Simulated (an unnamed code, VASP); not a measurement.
**AlP3O9 (P2_1/c): VASP beside the unnamed code**

One calculation is typed for both programs; each brings its own data sets. How far apart do they land? Of the first pair: The structure shown is the start of the unnamed-code relaxation below; VASP solves that cell, so the two are compared at the walk's first step.

Main program and level: unnamed code; plane waves, with VASP 6.6.1 beside it; PBEsol.

### 1. The structure

The cell holds 52 atoms: 4 Al, 12 P and 36 O. Its edges and angles: a = 6.084 Å, b = 15.060 Å, c = 8.186 Å, α = 90.0°, β = 105.1°, γ = 90.0°.

### 2. The unnamed code: relaxation, PBEsol

The unnamed code runs on its default PAW (the set named soft_2) files.

The two programs are compared at the cell with which this relaxation starts, whose forces are those of its first step.

input.yaml reads:

```yaml
crystal:
  lattice:
    - [6.0840344, 0.0, 0.0]
    - [0.0, 15.0597715, 0.0]
    - [-2.1316969, 0.0, 7.9032192]
  atoms:
    - { symbol: Al, position: [0.61507684, 0.36175015, 0.37679903] }
    - { symbol: Al, position: [0.38492316, 0.86175015, 0.12320097] }
    - { symbol: Al, position: [0.38492316, 0.63824985, 0.62320097] }
    - { symbol: Al, position: [0.61507684, 0.13824985, 0.87679903] }
    - { symbol: P, position: [0.70130584, 0.16288354, 0.51689945] }
    - { symbol: P, position: [0.29869416, 0.66288354, 0.98310055] }
    - { symbol: P, position: [0.29869416, 0.83711646, 0.48310055] }
    - { symbol: P, position: [0.70130584, 0.33711646, 0.01689945] }
    - { symbol: P, position: [0.64481106, 0.45569463, 0.71801613] }
    - { symbol: P, position: [0.35518894, 0.95569463, 0.78198387] }
    - { symbol: P, position: [0.35518894, 0.54430537, 0.28198387] }
    - { symbol: P, position: [0.64481106, 0.04430537, 0.21801613] }
    - { symbol: P, position: [0.08481159, 0.38698683, 0.29058863] }
    - { symbol: P, position: [0.91518841, 0.88698683, 0.20941137] }
    - { symbol: P, position: [0.91518841, 0.61301317, 0.70941137] }
    - { symbol: P, position: [0.08481159, 0.11301317, 0.79058863] }
    - { symbol: O, position: [0.30578739, 0.34189652, 0.35516232] }
    - { symbol: O, position: [0.69421261, 0.84189652, 0.14483768] }
    - { symbol: O, position: [0.69421261, 0.65810348, 0.64483768] }
    - { symbol: O, position: [0.30578739, 0.15810348, 0.85516232] }
    - { symbol: O, position: [0.92257706, 0.38497905, 0.39702225] }
    - { symbol: O, position: [0.07742294, 0.88497905, 0.10297775] }
    - { symbol: O, position: [0.07742294, 0.61502095, 0.60297775] }
    - { symbol: O, position: [0.92257706, 0.11502095, 0.89702225] }
    - { symbol: O, position: [0.67485073, 0.24180834, 0.40796946] }
    - { symbol: O, position: [0.32514927, 0.74180834, 0.09203054] }
    - { symbol: O, position: [0.32514927, 0.75819166, 0.59203054] }
    - { symbol: O, position: [0.67485073, 0.25819166, 0.90796946] }
    - { symbol: O, position: [0.66466783, 0.37866296, 0.61059567] }
    - { symbol: O, position: [0.33533217, 0.87866296, 0.88940433] }
    - { symbol: O, position: [0.33533217, 0.62133704, 0.38940433] }
    - { symbol: O, position: [0.66466783, 0.12133704, 0.11059567] }
    - { symbol: O, position: [0.56604624, 0.15420331, 0.64216503] }
    - { symbol: O, position: [0.43395376, 0.65420331, 0.85783497] }
    - { symbol: O, position: [0.43395376, 0.84579669, 0.35783497] }
    - { symbol: O, position: [0.56604624, 0.34579669, 0.14216503] }
    - { symbol: O, position: [0.44533999, 0.51531084, 0.6610071] }
    - { symbol: O, position: [0.55466001, 0.01531084, 0.8389929] }
    - { symbol: O, position: [0.55466001, 0.48468916, 0.3389929] }
    - { symbol: O, position: [0.44533999, 0.98468916, 0.1610071] }
    - { symbol: O, position: [0.65037987, 0.07686046, 0.40194299] }
    - { symbol: O, position: [0.34962013, 0.57686046, 0.09805701] }
    - { symbol: O, position: [0.34962013, 0.92313954, 0.59805701] }
    - { symbol: O, position: [0.65037987, 0.42313954, 0.90194299] }
    - { symbol: O, position: [0.87350719, 0.51237972, 0.75341346] }
    - { symbol: O, position: [0.12649281, 0.01237972, 0.74658654] }
    - { symbol: O, position: [0.12649281, 0.48762028, 0.24658654] }
    - { symbol: O, position: [0.87350719, 0.98762028, 0.25341346] }
    - { symbol: O, position: [0.96549128, 0.15221232, 0.60849732] }
    - { symbol: O, position: [0.03450872, 0.65221232, 0.89150268] }
    - { symbol: O, position: [0.03450872, 0.84778768, 0.39150268] }
    - { symbol: O, position: [0.96549128, 0.34778768, 0.10849732] }
basis:
  ecutwfc: 420
  xc_grid: 2
hamiltonian:
  xc: pbesol
kpoints:
  mp_grid: { grid: [5, 2, 4] }
scf:
  occupations: { method: fermi_dirac, width: 0.01 }
  max_iter: 150
output:
  forces: true
  stress: true
relax:
  f_tol: 0.01
  max_steps: 60
  cell: {}
checkpoint:
  write: "../pbesol.run"
  compress: false
  write_wavefunctions: false
  write_every: 100000
```

The run is started by

```console
> dft run input.yaml --threads 4 --pin off --max-ram 6594MiB --backend cpu --events-out ev --progress --plain --runs-dir out
```

Numbers of over 12 decimals in the logs are rounded to 6 here.

The program printed:

```text
Engine: dft, x86_64-unknown-linux-gnu
Pseudopotentials: kind: paw
Pseudopotential: Al, paw, valence charge 3, recommended cutoff 420 eV (normal), Al.paw
Pseudopotential: P, paw, valence charge 5, recommended cutoff 420 eV (normal), P.paw
Pseudopotential: O, paw, valence charge 6, recommended cutoff 420 eV (normal), O.paw
Functional definition: PBEsol
  exchange = pbesol_x
  correlation = pbesol_c
Crystal: 52 atoms, lattice volume = 724.126 Å³
Basis set: ecut = 420 eV, 14143 PW (Γ), exchange–correlation on 90×216×120 points (8 copies of the dense FFT grid, shifted against one another)
Bands: 196, of which v1, the nominal top of the filled ones, is band 144 counted from 1 (143 counted from 0)
Symmetry: 4 space group operations
Space group: P21/c (ITA 14), of the structure as read, at distance tolerance 9.0e-5 Å
k-points: 22 of 40
Non-local potential: Al, projectors of the file, l = 0: 2, l = 1: 2, l = 2: 1
Non-local potential: P, projectors of the file, l = 0: 2, l = 1: 2, l = 2: 2
Non-local potential: O, projectors of the file, l = 0: 2, l = 1: 2, l = 2: 1
PAW form: soft (Blöchl's): semilocal exchange-correlation on the pseudo side does not see the compensation charge
PAW frozen core: Al, regenerated for the run's functional, and the local potential with it (the file was generated under x = pbe(κ = 0.804, μ = 0.219515), c = pbe(β = 0.066725))
PAW frozen core: P, regenerated for the run's functional, and the local potential with it (the file was generated under x = pbe(κ = 0.804, μ = 0.219515), c = pbe(β = 0.066725))
PAW frozen core: O, regenerated for the run's functional, and the local potential with it (the file was generated under x = pbe(κ = 0.804, μ = 0.219515), c = pbe(β = 0.066725))
PAW one-centre angular grid: Al, 110 points (default); XC on 64 Gauss nodes
PAW one-centre angular grid: P, 110 points (default); XC on 64 Gauss nodes
PAW one-centre angular grid: O, 110 points (default); XC on 64 Gauss nodes
Initial density: superposition of atomic densities (neutral atoms: chi_scale 0, normalization atom), corrected by the library's trained network
Initial wavefunctions: pseudopotential atomic-orbital guess
Functional: x = pbesol(κ = 0.804, μ = 0.123457), c = pbesol(β = 0.046)
SCF iter   1: F=—  HF=-31203.398148 eV  |F-HF|=—  |Δ(HF+E_count)|=         —  Δρ=1.19e-2  dr2=7.62e-1  ethr=1.77e-3  ⟨swp⟩=8.5  Hψ=23430  notcnv=0  defer=635
preconditioner: auto → Resta (q_TF=auto, 2.340 Å⁻¹)  ε∞=2.9  [insulator: Δε(μ)=6.069 eV  Ē_g=16.987 eV  σ=0.010 eV  W_gap=1.00  n_scr=150 (ndim 8)  ℏωp=23.4 eV  f_vac=0.268  D(μ)=0.00/eV (n_scr^D=0)  ε∞_Penn≈2.9  vacuum switching on, ρ_ref=2.1e-2 e/Å³]
SCF iter   2: F=—  HF=-31203.190179 eV  |F-HF|=—  |Δ(HF+E_count)|=   2.08e-1  Δρ=2.11e-3  dr2=1.87e-2  ethr=2.65e-4  ⟨swp⟩=3.0  Hψ=7376  notcnv=0  defer=1019
SCF iter   3: F=—  HF=-31203.191370 eV  |F-HF|=—  |Δ(HF+E_count)|=   1.19e-3  Δρ=8.97e-4  dr2=4.03e-3  ethr=6.48e-6  ⟨swp⟩=3.1  Hψ=6187  notcnv=0  defer=1019
SCF iter   4: F=—  HF=-31203.192306 eV  |F-HF|=—  |Δ(HF+E_count)|=   9.36e-4  Δρ=4.82e-4  dr2=1.22e-3  ethr=1.40e-6  ⟨swp⟩=3.0  Hψ=5883  notcnv=0  defer=1019
SCF iter   5: F=—  HF=-31203.192316 eV  |F-HF|=—  |Δ(HF+E_count)|=   1.06e-5  Δρ=9.08e-5  dr2=3.99e-5  ethr=4.24e-7  ⟨swp⟩=2.0  Hψ=6300  notcnv=0  defer=1019
SCF iter   6: F=—  HF=-31203.192265 eV  |F-HF|=—  |Δ(HF+E_count)|=   5.17e-5  Δρ=2.56e-5  dr2=3.94e-6  ethr=1.39e-8  ⟨swp⟩=3.0  Hψ=6435  notcnv=0  defer=1019
SCF iter   7: F=—  HF=-31203.192267 eV  |F-HF|=—  |Δ(HF+E_count)|=   2.24e-6  Δρ=1.27e-5  dr2=9.15e-7  ethr=1.37e-9  ⟨swp⟩=2.5  Hψ=6736  notcnv=0  defer=1019
SCF iter   8: F=-31203.192267 eV  HF=-31203.192267 eV  |F-HF|=1.09e-8  |Δ(HF+E_count)|=   7.59e-8  Δρ=3.28e-6  dr2=5.47e-8  ethr=3.47e-11  ⟨swp⟩=4.5  Hψ=17151  notcnv=0
SCF 1 converged in 8 iterations: F = -31203.192267 eV  dr2 = 5.47e-8
  greatest PAW one-centre occupation: 0.869 electrons in one spin orbital (limit 2), on the O atom at site 31 (counted from 0), in its partial waves of l = 0
relax step   1: F+E_penalty+E_count = -31203.19226674 eV  Δ(F+E_penalty+E_count) = +0.000e0 eV  max|allowed force component| = 6.872e-1 eV/Å  Δτ_max = 0.0000 Å  P = +4.568 GPa  Ω = 724.126 Å³  (8 SCF iters, dr2 threshold 1.00e-7 eV, accepted)
Crystal: 52 atoms, lattice volume = 732.344 Å³
Basis set: ecut = 420 eV, 14343 PW (Γ), exchange–correlation on 90×216×120 points (8 copies of the dense FFT grid, shifted against one another)
Initial density: handed on by an earlier stage of this run
Initial wavefunctions: those handed on with the density
iter 1 solved again at ethr=1.63e-5 eV; its pass at ethr=3.10e-3 eV (dr2=4.70e-2 eV) is discarded
SCF iter   1: F=—  HF=-31203.371159 eV  |F-HF|=—  |Δ(HF+E_count)|=         —  Δρ=2.74e-3  dr2=4.39e-2  ethr=1.63e-5  ⟨swp⟩=9.5  Hψ=20299  notcnv=0  defer=17
[...]
SCF converged after 5 iterations
Free energy (F): -31203.487287 eV
Harris-Foulkes:  -31203.487287 eV  (|F-HF|=2.58e-10)
Internal energy: -31203.487287 eV  (E = F + TS)
E sigma→0 (E₀):  -31203.487287 eV
Fermi energy:    4.124887 eV
--- Per-component energies (eV) ---
  E_band       = -1785.839245
  E_kinetic    = 7438.267529
  E_local      = -23262.546415  (includes V_loc(G=0)·N_el)
  E_nonlocal   = 2146.805088
  E_hartree    = 8779.878368
  E_xc         = -3540.226119
  E_vxc        = -4246.018592  (∫ρ·V_xc dr)
  E_paw        = -13977.298943  (= ΣΔE_a)
  E_vpaw       = -1422.195034  (= ΣTr[D̂ρ^β])
  E_aug_tail   = 0.090826  (compensation charges beyond the density's cutoff)
  E_ewald      = -8790.357696
  E_core_change = 1.900074  (= ΣΔE_core)
  E_smearing   = -0.000000  (= −TS)
  E_closure    = -0.000000  (closes the sum)
  Σ components = -31203.487287   (vs F -31203.487287, Δ=0.00e0)
--- Forces (eV/Å), atoms counted from 1 ---
  atom   1  Al    -0.00134891    -0.00196953    -0.00069450
  atom   2  Al     0.00134891    -0.00196953     0.00069450
  atom   3  Al     0.00134891     0.00196953     0.00069450
  atom   4  Al    -0.00134891     0.00196953    -0.00069450
  atom   5  P     -0.00022867     0.00281828    -0.00085547
  atom   6  P      0.00022867     0.00281828     0.00085547
  atom   7  P      0.00022867    -0.00281828     0.00085547
  atom   8  P     -0.00022867    -0.00281828    -0.00085547
  atom   9  P      0.00102955    -0.00125598    -0.00152514
  atom  10  P     -0.00102955    -0.00125598     0.00152514
  atom  11  P     -0.00102955     0.00125598     0.00152514
  atom  12  P      0.00102955     0.00125598    -0.00152514
  atom  13  P      0.00104973    -0.00091477    -0.00006886
  atom  14  P     -0.00104973    -0.00091477     0.00006886
  atom  15  P     -0.00104973     0.00091477     0.00006886
  atom  16  P      0.00104973     0.00091477    -0.00006886
  atom  17  O     -0.00164376     0.00045753    -0.00066867
  atom  18  O      0.00164376     0.00045753     0.00066867
  atom  19  O      0.00164376    -0.00045753     0.00066867
  atom  20  O     -0.00164376    -0.00045753    -0.00066867
  atom  21  O      0.00196814     0.00056306     0.00012789
  atom  22  O     -0.00196814     0.00056306    -0.00012789
  atom  23  O     -0.00196814    -0.00056306    -0.00012789
  atom  24  O      0.00196814    -0.00056306     0.00012789
[...]
atom  45  O      0.00106974    -0.00051223     0.00159775
  atom  46  O     -0.00106974    -0.00051223    -0.00159775
  atom  47  O     -0.00106974     0.00051223    -0.00159775
  atom  48  O      0.00106974     0.00051223     0.00159775
  atom  49  O      0.00113568    -0.00052884    -0.00003339
  atom  50  O     -0.00113568    -0.00052884     0.00003339
  atom  51  O     -0.00113568     0.00052884     0.00003339
  atom  52  O      0.00113568     0.00052884    -0.00003339
  max |Σ_I F_I| component: 1.73e-18 eV/Å
--- Stress (GPa, compression-positive) ---
        0.019022       0.000000      -0.000217
        0.000000       0.018547      -0.000000
       -0.000218      -0.000000       0.020662
  P = ⅓ Tr σ = 0.0194 GPa (0.194 kbar)
--- Relaxed structure (7 steps of the walk, 7 accepted, 2 SCFs on fresh bases) ---
  F+E_penalty+E_count = -31203.48728719 eV   max|allowed force component| = 2.818e-3 eV/Å   (the final SCF, on the basis selected at the relaxed cell)
  cell:  # Å, volume = 739.4410 Å³
    - [6.124194, 0.0, 0.000144575]
    - [0.0, 15.172976, 0.0]
    - [-2.145580, 0.0, 7.957581]
  atoms:
    - { symbol: Al, position: [0.614704, 0.361970, 0.376140] }
    - { symbol: Al, position: [0.385296, 0.861970, 0.123860] }
    - { symbol: Al, position: [0.385296, 0.638030, 0.623860] }
    - { symbol: Al, position: [0.614704, 0.138030, 0.876140] }
    - { symbol: P, position: [0.701252, 0.162677, 0.516503] }
    - { symbol: P, position: [0.298748, 0.662677, 0.983497] }
    - { symbol: P, position: [0.298748, 0.837323, 0.483497] }
    - { symbol: P, position: [0.701252, 0.337323, 0.016503] }
    - { symbol: P, position: [0.644719, 0.455780, 0.717054] }
    - { symbol: P, position: [0.355281, 0.955780, 0.782946] }
    - { symbol: P, position: [0.355281, 0.544220, 0.282946] }
    - { symbol: P, position: [0.644719, 0.044220, 0.217054] }
    - { symbol: P, position: [0.084426, 0.387213, 0.289617] }
    - { symbol: P, position: [0.915574, 0.887213, 0.210383] }
    - { symbol: P, position: [0.915574, 0.612787, 0.710383] }
    - { symbol: P, position: [0.084426, 0.112787, 0.789617] }
    - { symbol: O, position: [0.305703, 0.341625, 0.354448] }
    - { symbol: O, position: [0.694297, 0.841625, 0.145552] }
    - { symbol: O, position: [0.694297, 0.658375, 0.645552] }
    - { symbol: O, position: [0.305703, 0.158375, 0.854448] }
    - { symbol: O, position: [0.922298, 0.384854, 0.396935] }
    - { symbol: O, position: [0.077702, 0.884854, 0.103065] }
    - { symbol: O, position: [0.077702, 0.615146, 0.603065] }
    - { symbol: O, position: [0.922298, 0.115146, 0.896935] }
    - { symbol: O, position: [0.674442, 0.241728, 0.406789] }
    - { symbol: O, position: [0.325558, 0.741728, 0.093211] }
    - { symbol: O, position: [0.325558, 0.758272, 0.593211] }
    - { symbol: O, position: [0.674442, 0.258272, 0.906789] }
    - { symbol: O, position: [0.664863, 0.378101, 0.610333] }
    - { symbol: O, position: [0.335137, 0.878101, 0.889667] }
    - { symbol: O, position: [0.335137, 0.621899, 0.389667] }
    - { symbol: O, position: [0.664863, 0.121899, 0.110333] }
    - { symbol: O, position: [0.565232, 0.154075, 0.641961] }
    - { symbol: O, position: [0.434768, 0.654075, 0.858039] }
    - { symbol: O, position: [0.434768, 0.845925, 0.358039] }
    - { symbol: O, position: [0.565232, 0.345925, 0.141961] }
    - { symbol: O, position: [0.444416, 0.515398, 0.659988] }
    - { symbol: O, position: [0.555584, 0.015398, 0.840012] }
    - { symbol: O, position: [0.555584, 0.484602, 0.340012] }
    - { symbol: O, position: [0.444416, 0.984602, 0.159988] }
[...]
- { symbol: O, position: [0.875414, 0.511707, 0.753463] }
    - { symbol: O, position: [0.124586, 0.011707, 0.746537] }
    - { symbol: O, position: [0.124586, 0.488293, 0.246537] }
    - { symbol: O, position: [0.875414, 0.988293, 0.253463] }
    - { symbol: O, position: [0.966663, 0.152069, 0.606720] }
    - { symbol: O, position: [0.033337, 0.652069, 0.893280] }
    - { symbol: O, position: [0.033337, 0.847931, 0.393280] }
    - { symbol: O, position: [0.966663, 0.347931, 0.106720] }
```

The job ended after 8.1 min (4 threads of Intel Xeon Platinum 8259CL at 2.50GHz (Skylake/Cascade Lake), shared host; peak memory 4.7 GiB).

The column dr2 measures how far the density is from self-consistency, as an energy; F and HF (Harris–Foulkes) agree once it is small.

[end of part 1 of 2]

[Lines on the potential files, build, host, timing and source positions are cut from VASP's logs without a mark.]

[Logs are printed without paths, hosts, clocks, repeated set-up lines and the standing remarks that a program may print on its own settings, such as how far it seeks lower states.]

[Hosts, paths, dates, database ids (printed as entryN), source tags and the programs' standing remarks are cut or masked in the printed files.]

[VASP runs that did not converge can be left out without a line of their own.]
